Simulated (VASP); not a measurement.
# MnGe with optB86b-vdW + U: from relaxation to properties

Aim: relax MnGe with optB86b-vdW + U, compute its properties on that cell and hold them against experiment. The steps: full relaxation (optB86b-vdW + U), second relaxation, density, ELF and potential (optB86b-vdW + U), band structure (optB86b-vdW + U), total and projected DOS (optB86b-vdW + U), vibrations at Γ (optB86b-vdW + U), volume scan with optB86b-vdW + U and fit for optB86b-vdW + U. The start is a computed cell from the Materials Project.

Method: optB86b-vdW, DFT+U (Mn d 4 eV), spin-polarised from a ferromagnetic start; plane waves and PAW (Mn_pv, Ge_d), in VASP 6.6.1.

Experimental background.

“Topological magnetic structures in MnGe: Neutron diffraction and symmetry analysis” (2022, arxiv:2209.15468) reports for MnGe, cubic B20, by neutron powder diffraction, Rietveld (MnGe-F, high-pressure synthesis, large crystallites, 1.8 K): lattice constant a (cubic cell, high-pressure sample) 4.7805 ± 0.0002 Å [cubic-model refinement in the magnetically ordered state; high-resolution data show a …].

For MnGe, B20 cubic (same polycrystalline sample, earlier work, 10 K), “Magnetic ground state and spin fluctuations in MnGe chiral magnet as studied by Muon Spin Rotation” (2016, arxiv:1602.01756) quotes earlier work: moment of Mn (ordered moment per Mn in the helical state) 1.83 μB [Ordered moment of the long-period helix at 10 K, from earlier neutron data; the …].

## (1) The starting structure

Before any relaxation, the start is as follows. It takes space group P2_13 (No. 198, cubic). Conventional cell: a = 4.725 Å, b = 4.725 Å, c = 4.725 Å, α = 90.00°, β = 90.00°, γ = 90.00°. Nearest to Mn lie 7 Ge at 2.41 to 2.65 Å. Nearest to Ge lie 7 Mn at 2.41 to 2.65 Å. Farther neighbours are not listed.

Structure file:

```
Mn Ge
1.0
     4.72500    0.00000    0.00000
     0.00000    4.72500    0.00000
     0.00000    0.00000    4.72500
Mn Ge
4 4
Direct
  0.63711 0.13711 0.36289
  0.13711 0.36289 0.63711
  0.36289 0.63711 0.13711
  0.86289 0.86289 0.86289
  0.34236 0.84236 0.65764
  0.84236 0.65764 0.34236
  0.65764 0.34236 0.84236
  0.15764 0.15764 0.15764
```

## (2) Full relaxation (optB86b-vdW + U)

The start need not lie at this functional's minimum. ISIF = 3 frees volume, shape and positions, and EDIFFG sets the threshold on forces and stress at which the search stops. optB86b-vdW pairs nonlocal correlation with a less repulsive exchange of B86b form. LUSE_VDW switches on a nonlocal correlation term for dispersion. A Hubbard U penalises fractional filling of the localised shell, which semilocal functionals favour.

Input file INCAR:

```
SYSTEM = MnGe
PREC = Accurate
ENCUT = 410
EDIFF = 1E-06
NELM = 100
ISMEAR = 0
SIGMA = 0.05
LREAL = .FALSE.
ALGO = Normal
GGA = MK
AGGAC = 0
LUSE_VDW = .TRUE.
PARAM1 = 0.1234
PARAM2 = 1
LASPH = .TRUE.
NBANDS = 80
ISPIN = 2
MAGMOM = 4 4 4 4 0 0 0 0
LDAU = .TRUE.
LDAUTYPE = 2
LDAUL = 2 -1
LDAUU = 4 0
LDAUJ = 0 0
LDAUPRINT = 1
LMAXMIX = 4
LORBIT = 11
LWAVE = .FALSE.
LCHARG = .FALSE.
KPAR = 4
IBRION = 2
NSW = 60
ISIF = 3
EDIFFG = -0.01
```

Input file POSCAR:

```
MnGe
1.0
    4.7250030600      0.0000000000      0.0000000000
    0.0000000000      4.7250030600      0.0000000000
    0.0000000000      0.0000000000      4.7250030600
Mn Ge
4 4
Direct
    0.6371118200      0.1371118200      0.3628881800
    0.1371118200      0.3628881800      0.6371118200
    0.3628881800      0.6371118200      0.1371118200
    0.8628881800      0.8628881800      0.8628881800
    0.3423633700      0.8423633700      0.6576366300
    0.8423633700      0.6576366300      0.3423633700
    0.6576366300      0.3423633700      0.8423633700
    0.1576366300      0.1576366300      0.1576366300
```

Input file KPOINTS:

```
Automatic mesh
0
Gamma
4 4 4
0 0 0
```

The projector-augmented-wave data sets are Mn_pv and Ge_d (PBE family, release 64).

The run is started by

```
> mpirun -np 4 vasp_std
```

Log:

```text
[banner, memory and clock lines left out]
running    4 mpi-ranks, on    1 nodes
 distrk:  each k-point on    1 cores,    4 groups
 distr:  one band on    1 cores,    1 groups

 POSCAR found type information on POSCAR MnGe
 POSCAR found :  2 types and       8 ions
|                                                                             |
|               ----> ADVICE to this user running VASP <----                  |
|                                                                             |
|     You have switched on vdW-DFT.                                           |
|     This routine was written and supplied by Jiri Klimes. We recommend      |
|     that you carefully read and cite the following publications:            |
|       J. Klimes, D.R. Bowler, A. Michelides                                 |
|          J. Phys.: Cond Matt. 22 022201 (2010)                              |
|       J. Klimes, D.R. Bowler, A. Michelides                                 |
|          Phys. Rev. B. 83, 195131 (2011)                                    |
|     and references therein.                                                 |
|                                                                             |

|                                                                             |
|               ----> ADVICE to this user running VASP <----                  |
|                                                                             |
|     You enforced a specific xc type in the INCAR file but a different       |
|     [... a line on the potential file left out ...]
|     I HOPE YOU KNOW WHAT YOU ARE DOING!                                     |
|                                                                             |

 LDA part: xc-table for (Slater+PW92), standard interpolation
 POSCAR, INCAR and KPOINTS ok, starting setup
 FFT: planning ... GRIDC
 FFT: planning ... GRID_SOFT
 FFT: planning ... GRID
 WAVECAR not read
 entering main loop
       N       E                     dE             d eps       ncg     rms          rms(c)
DAV:   1     0.133267174635E+04    0.13327E+04   -0.40838E+04  4736   0.316E+03
DAV:   2     0.229485187431E+03   -0.11032E+04   -0.10202E+04  3520   0.836E+02
DAV:   3    -0.201246831623E+01   -0.23150E+03   -0.22128E+03  3592   0.231E+02
DAV:   4    -0.172800930117E+02   -0.15268E+02   -0.15142E+02  3912   0.653E+01
DAV:   5    -0.176470056178E+02   -0.36691E+00   -0.36681E+00  3760   0.121E+01    0.281E+01
DAV:   6    -0.178887349485E+02   -0.24173E+00   -0.24943E+01  3840   0.374E+01    0.254E+01
DAV:   7    -0.159467304275E+02    0.19420E+01   -0.67782E+00  3728   0.211E+01    0.957E+00
DAV:   8    -0.160648664100E+02   -0.11814E+00   -0.49659E-01  4008   0.333E+00    0.553E+00
DAV:   9    -0.160180531242E+02    0.46813E-01   -0.11121E-01  4408   0.196E+00    0.230E+00
DAV:  10    -0.160406578350E+02   -0.22605E-01   -0.37576E-02  3768   0.125E+00    0.885E-01
DAV:  11    -0.160437184231E+02   -0.30606E-02   -0.51837E-03  4432   0.536E-01    0.320E-01
DAV:  12    -0.160442838251E+02   -0.56540E-03   -0.17985E-03  3816   0.216E-01    0.142E-01
DAV:  13    -0.160444116021E+02   -0.12778E-03   -0.14031E-04  4320   0.620E-02    0.740E-02
DAV:  14    -0.160444258474E+02   -0.14245E-04   -0.42797E-05  3736   0.320E-02    0.360E-02
DAV:  15    -0.160444318547E+02   -0.60073E-05   -0.10388E-05  3040   0.166E-02    0.147E-02
DAV:  16    -0.160444359446E+02   -0.40899E-05   -0.16269E-06  2656   0.962E-03    0.675E-03
DAV:  17    -0.160444373983E+02   -0.14537E-05   -0.87344E-07  2152   0.502E-03    0.250E-03
DAV:  18    -0.160444374890E+02   -0.90658E-07   -0.15347E-07  1904   0.241E-03
   1 F= -.16044437E+02 E0= -.16041146E+02  d E =-.160444E+02  mag=    12.4023
 curvature:   0.00 expect dE= 0.000E+00 dE for cont linesearch  0.000E+00
 trial: gam= 0.00000 g(F)=  0.845E-01 g(S)=  0.408E+01 ort = 0.000E+00 (trialstep = 0.100E+01)
 search vector abs. value=  0.416E+01
 bond charge predicted
       N       E                     dE             d eps       ncg     rms          rms(c)
DAV:   1    -0.161736655879E+03   -0.14569E+03   -0.17829E+03  4040   0.467E+02    0.134E+02
DAV:   2    -0.173998796145E+03   -0.12262E+02   -0.12151E+03  3696   0.167E+02    0.953E+01
DAV:   3    -0.746611192363E+01    0.16653E+03   -0.18373E+02  3584   0.190E+02    0.416E+01
DAV:   4    -0.104818967276E+02   -0.30158E+01   -0.46502E+01  3672   0.394E+01    0.330E+01
DAV:   5    -0.131743418687E+02   -0.26924E+01   -0.62592E+00  4040   0.140E+01    0.177E+01
DAV:   6    -0.172186341091E+02   -0.40443E+01   -0.35103E+00  3928   0.112E+01    0.762E+00
DAV:   7    -0.175886585018E+02   -0.37002E+00   -0.22563E+00  4192   0.946E+00    0.590E+00
DAV:   8    -0.179928278503E+02   -0.40417E+00   -0.96634E-01  3864   0.646E+00    0.312E+00
DAV:   9    -0.181017924246E+02   -0.10896E+00   -0.11828E-01  3872   0.218E+00    0.217E+00
DAV:  10    -0.181413593587E+02   -0.39567E-01   -0.31027E-02  3752   0.862E-01    0.150E+00
DAV:  11    -0.181635623106E+02   -0.22203E-01   -0.93824E-03  3952   0.512E-01    0.673E-01
DAV:  12    -0.181642687702E+02   -0.70646E-03   -0.66675E-03  4096   0.559E-01    0.616E-01
DAV:  13    -0.181677760903E+02   -0.35073E-02   -0.25331E-03  3624   0.277E-01    0.354E-01
DAV:  14    -0.181685922427E+02   -0.81615E-03   -0.28941E-04  3792   0.105E-01    0.151E-01
DAV:  15    -0.181688050966E+02   -0.21285E-03   -0.10942E-04  4000   0.559E-02    0.701E-02
DAV:  16    -0.181688491885E+02   -0.44092E-04   -0.31203E-05  3816   0.340E-02    0.207E-02
DAV:  17    -0.181688503818E+02   -0.11933E-05   -0.73029E-06  3096   0.116E-02    0.532E-03
DAV:  18    -0.181688516051E+02   -0.12233E-05   -0.53298E-07  1856   0.456E-03    0.313E-03
DAV:  19    -0.181688520421E+02   -0.43704E-06   -0.29935E-07  1904   0.308E-03
   2 F= -.18168852E+02 E0= -.18165359E+02  d E =-.212441E+01  mag=    16.3342
[... from here on, the cycles between the ionic steps are left out ...]
   3 F= -.18195081E+02 E0= -.18192319E+02  d E =-.215064E+01  mag=    16.7207
   4 F= -.18202904E+02 E0= -.18200459E+02  d E =-.215847E+01  mag=    16.6802
   5 F= -.18202717E+02 E0= -.18200362E+02  d E =-.215828E+01  mag=    16.6875
   6 F= -.18216299E+02 E0= -.18213930E+02  d E =-.135819E-01  mag=    16.6905
   7 F= -.18238897E+02 E0= -.18236474E+02  d E =-.361798E-01  mag=    16.7044
   8 F= -.18241399E+02 E0= -.18238987E+02  d E =-.386823E-01  mag=    16.7142
   9 F= -.18242476E+02 E0= -.18240401E+02  d E =-.107700E-02  mag=    16.6965
  10 F= -.18242515E+02 E0= -.18240564E+02  d E =-.111550E-02  mag=    16.6922
  11 F= -.18242923E+02 E0= -.18241018E+02  d E =-.408361E-03  mag=    16.6934
 trial-energy change:   -0.000408  1 .order   -0.000427   -0.000981    0.000127
 step:   1.5320(harm=  1.5516)  dis= 0.00284  next Energy=   -18.242931 (dE=-0.416E-03)
 bond charge predicted
       N       E                     dE             d eps       ncg     rms          rms(c)
DAV:   1    -0.182430928226E+02   -0.16997E-03   -0.12132E-02  4488   0.781E-01    0.119E-01
DAV:   2    -0.182429670435E+02    0.12578E-03   -0.87818E-04  3752   0.213E-01    0.950E-02
DAV:   3    -0.182429541100E+02    0.12934E-04   -0.57051E-05  3928   0.515E-02    0.320E-02
DAV:   4    -0.182429431598E+02    0.10950E-04   -0.11389E-05  4344   0.187E-02    0.140E-02
DAV:   5    -0.182429404406E+02    0.27192E-05   -0.32036E-06  2952   0.102E-02    0.491E-03
DAV:   6    -0.182429402066E+02    0.23395E-06   -0.78601E-07  1856   0.751E-03
  12 F= -.18242940E+02 E0= -.18241030E+02  d E =-.425681E-03  mag=    16.6932
 curvature:  -1.49 expect dE=-0.834E-04 dE for cont linesearch -0.995E-06
 trial: gam=-0.09690 g(F)=  0.175E-04 g(S)=  0.384E-04 ort =-0.269E-04 (trialstep = 0.171E+01)
 search vector abs. value=  0.713E-04
 reached required accuracy - stopping structural energy minimisation
```

It took 21 min on 4 MPI ranks of AMD EPYC 7R43, shared host; peak memory 1.8 GiB.

Lines that name or quote the potential files are left out of all logs, and their timing lines are given in words.

[end of part 1 of 10]

[Lines on the potential files, build, host, timing and source positions are cut from VASP's logs without a mark.]

[Logs are printed without paths, hosts, clocks, repeated set-up lines and the standing remarks that a program may print on its own settings, such as how far it seeks lower states.]

[Hosts, paths, dates, database ids (printed as entryN), source tags and the programs' standing remarks are cut or masked in the printed files.]

[A measured line is paired with the nearest computed mode of its activity, which favours agreement.]

[In band tables of VASP the shares of atoms and orbitals are scaled to a sum of 1 inside the atoms' spheres.]
